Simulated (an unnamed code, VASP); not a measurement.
# Ge (Germanium): VASP beside the unnamed code, part 3 of 3

One calculation is typed for both programs; each brings its own data sets. How far apart do they land? The cell is taken from a series of runs on this material, whose earlier steps may have relaxed, scaled, displaced or heated it; both programs get it as it stands.

VASP 6.6.1 and the unnamed code.

So far: Starting point; the unnamed code: zone-centre phonons, LDA; VASP: zone-centre phonons, LDA.

**3. VASP: zone-centre phonons, LDA (continued)**

Level of this step: LDA; plane waves and PAW (Ge_d) (VASP).

Numbers of over 12 decimals in the logs are rounded to 6 here.

Parts of OUTCAR (step 3):

```text
ion  position               nearest neighbor table
   1  0.500  0.500  0.500-   2 2.45   2 2.45   2 2.45   2 2.45
   2  0.750  0.750  0.750-   1 2.45   1 2.45   1 2.45   1 2.45

  LATTYP: Found a body centered tetragonal cell.
 ALAT       =     3.9354561567
 C/A-ratio  =     1.4855570804

 Subroutine GETGRP returns: Found  4 space group operations
 (whereof  2 operations were pure point group operations)

The static configuration has the point symmetry C_1h.
 The point group associated with its full space group is C_2h.

   k-points           NKPTS =   1728   k-points in BZ     NKDIM =   1728   number of bands    NBANDS=     20

   dimension x,y,z NGX =    30 NGY =   30 NGZ =   30
   dimension x,y,z NGXF=    60 NGYF=   60 NGZF=   60

   ENCUT  =  500.0 eV  36.75 Ry    6.06 a.u.   7.36  7.36  7.18*2*pi/ulx,y,z

   NELECT =      28.0000    total number of electrons

 k-points in reciprocal lattice and weights: Points of the shifted mesh
   0.04166667  0.04166667  0.04166667       0.001
   0.04166667  0.04166667  0.12500000       0.001
   0.04166667  0.04166667  0.20833333       0.001
   0.04166667  0.04166667  0.29166667       0.001
   0.04166667  0.04166667  0.37500000       0.001
   0.04166667  0.04166667  0.45833333       0.001
   0.04166667  0.04166667  0.54166667       0.001
   0.04166667  0.04166667  0.62500000       0.001
   0.04166667  0.04166667  0.70833333       0.001
[...]
0.95833333  0.95833333  0.87500000       0.001
   0.95833333  0.95833333  0.95833333       0.001

 average (electrostatic) potential at core
       1 -75.4185       2 -75.4185

  Total        0.0068799      0.0068799     -1.1002551     -0.0030561     -0.0142089     -0.0142089
  in kB        0.2434722      0.2434722    -38.9367208     -0.1081521     -0.5028358     -0.5028367
  external PRESSURE =     -12.8165921 kB  Pullay stress =       0.0000000 kB

  energy-cutoff  :      500.00
  volume of cell :       45.27
      direct lattice vectors                 reciprocal lattice vectors
     0.000000000  2.782787735  2.923172379    -0.179675939  0.179675939  0.171047046
     2.782787735  0.000000000  2.923172379     0.179675939 -0.179675939  0.171047046
     2.782787735  2.782787735  0.000000000     0.179675939  0.179675939 -0.171047046

 POSITION                                       TOTAL-FORCE (eV/Angst)
 -----------------------------------------------------------------------------------
      2.78249      2.78249      2.92320         0.000144      0.000144      0.000248
      4.17448      4.17448      4.38473        -0.000144     -0.000144     -0.000248
 -----------------------------------------------------------------------------------
    total drift:                                0.000000      0.000000      0.000000

 Eigenvectors and eigenvalues of the dynamical matrix
 ----------------------------------------------------

   1 f  =    8.688314 THz    54.590287 2PiTHz  289.810962 cm-1    35.931964 meV
             X         Y         Z           dx          dy          dz
      2.782494  2.782494  2.923200     0.057565    0.057565    0.702405
      4.174475  4.174475  4.384731    -0.057565   -0.057565   -0.702405

   2 f  =    8.635394 THz    54.257783 2PiTHz  288.045752 cm-1    35.713106 meV
             X         Y         Z           dx          dy          dz
      2.782494  2.782494  2.923200     0.496675    0.496675   -0.081409
      4.174475  4.174475  4.384731    -0.496675   -0.496675    0.081409

   3 f  =    8.540960 THz    53.664436 2PiTHz  284.895766 cm-1    35.322557 meV
             X         Y         Z           dx          dy          dz
      2.782494  2.782494  2.923200     0.500000   -0.500000    0.000000
      4.174475  4.174475  4.384731    -0.500000    0.500000   -0.000000

   4 f  =    0.000000 THz     0.000001 2PiTHz    0.000006 cm-1     0.000001 meV
             X         Y         Z           dx          dy          dz
      2.782494  2.782494  2.923200     0.020259    0.226177   -0.669652
      4.174475  4.174475  4.384731     0.020259    0.226177   -0.669652

   5 f  =    0.000000 THz     0.000001 2PiTHz    0.000003 cm-1     0.000000 meV
             X         Y         Z           dx          dy          dz
      2.782494  2.782494  2.923200     0.228640    0.631812    0.220313
      4.174475  4.174475  4.384731     0.228640    0.631812    0.220313

   6 f/i=    0.000000 THz     0.000000 2PiTHz    0.000001 cm-1     0.000000 meV
             X         Y         Z           dx          dy          dz
      2.782494  2.782494  2.923200     0.668815   -0.222841   -0.055031
      4.174475  4.174475  4.384731     0.668815   -0.222841   -0.055031

 ELASTIC MODULI CONTR FROM IONIC RELAXATION (kBar)
 Direction    XX          YY          ZZ          XY          YZ          ZX
 --------------------------------------------------------------------------------
 XX          -0.0485      0.0288     -0.0123      0.1784     -0.9083      3.1929
 YY           0.0288     -0.0485     -0.0123      0.9401      2.8892     -1.3579
 ZZ          -0.0123     -0.0123     -0.0224      1.7719      0.7372      0.9109
 XY           0.1784      0.9401      1.7719   -197.8965      0.3356      5.6013
 YZ          -0.9083      2.8892      0.7372      0.3356   -227.9711      2.9418
 ZX           3.1929     -1.3579      0.9109      5.6013      2.9418   -227.2121
 --------------------------------------------------------------------------------
```

**4. Comparison**

Known differences besides the potentials themselves: the cutoff is 420 eV in the unnamed code and 500 eV in VASP; VASP's log shows a relativistic correction to its local exchange, the unnamed code's none. Total energies have different zeros and are not compared.

The two programs side by side:

```
             quantity  unnamed  VASP  difference
optical mode 1 (cm⁻¹)   282.7  284.9     -0.77 %
optical mode 2 (cm⁻¹)   286.0  288.0     -0.71 %
optical mode 3 (cm⁻¹)   288.2  289.8     -0.56 %
```

Modes are paired by rising frequency, not by their patterns, so a pair may set unlike modes beside each other; they are those without the splitting of longitudinal modes.

**5. Summary of results**

```yaml
r_m_s_difference_of_the_optical_zone_centre_modes_each_program_s_sorted_by_frequency_zone_centre_phonons_lda: 2.0 cm⁻¹
difference_in_optical_mode_1_zone_centre_phonons_lda: -0.8 %
```

In words: The r.m.s. difference of the optical zone-centre modes, each program's sorted by frequency is 2.0 cm⁻¹ (zone-centre phonons, LDA). Among the rows given in per cent, the largest difference of the zone-centre phonons, LDA pair is in optical mode 1, -0.8 %. How closely two codes agree says nothing of how well the functional describes the real material.

Wall times of the underlying runs (DFPT phonons, LDA, Ge, 2 atoms, k-mesh 12×12×12), on shared hosts:

| program | cutoff | hardware | wall time |
| --- | --- | --- | --- |
| VASP | 500 eV | 2 MPI ranks of Intel Xeon 6975P-C (Granite Rapids) | not given |
| unnamed code | 420 eV | 4 threads of Intel Xeon 6975P-C (Granite Rapids) | 31 s |

[Lines on the potential files, build, host, timing and source positions are cut from VASP's logs without a mark.]

[Logs are printed without paths, hosts, clocks, repeated set-up lines and the standing remarks that a program may print on its own settings, such as how far it seeks lower states.]

[Hosts, paths, dates, database ids (printed as entryN), source tags and the programs' standing remarks are cut or masked in the printed files.]

[VASP runs that did not converge can be left out without a line of their own.]
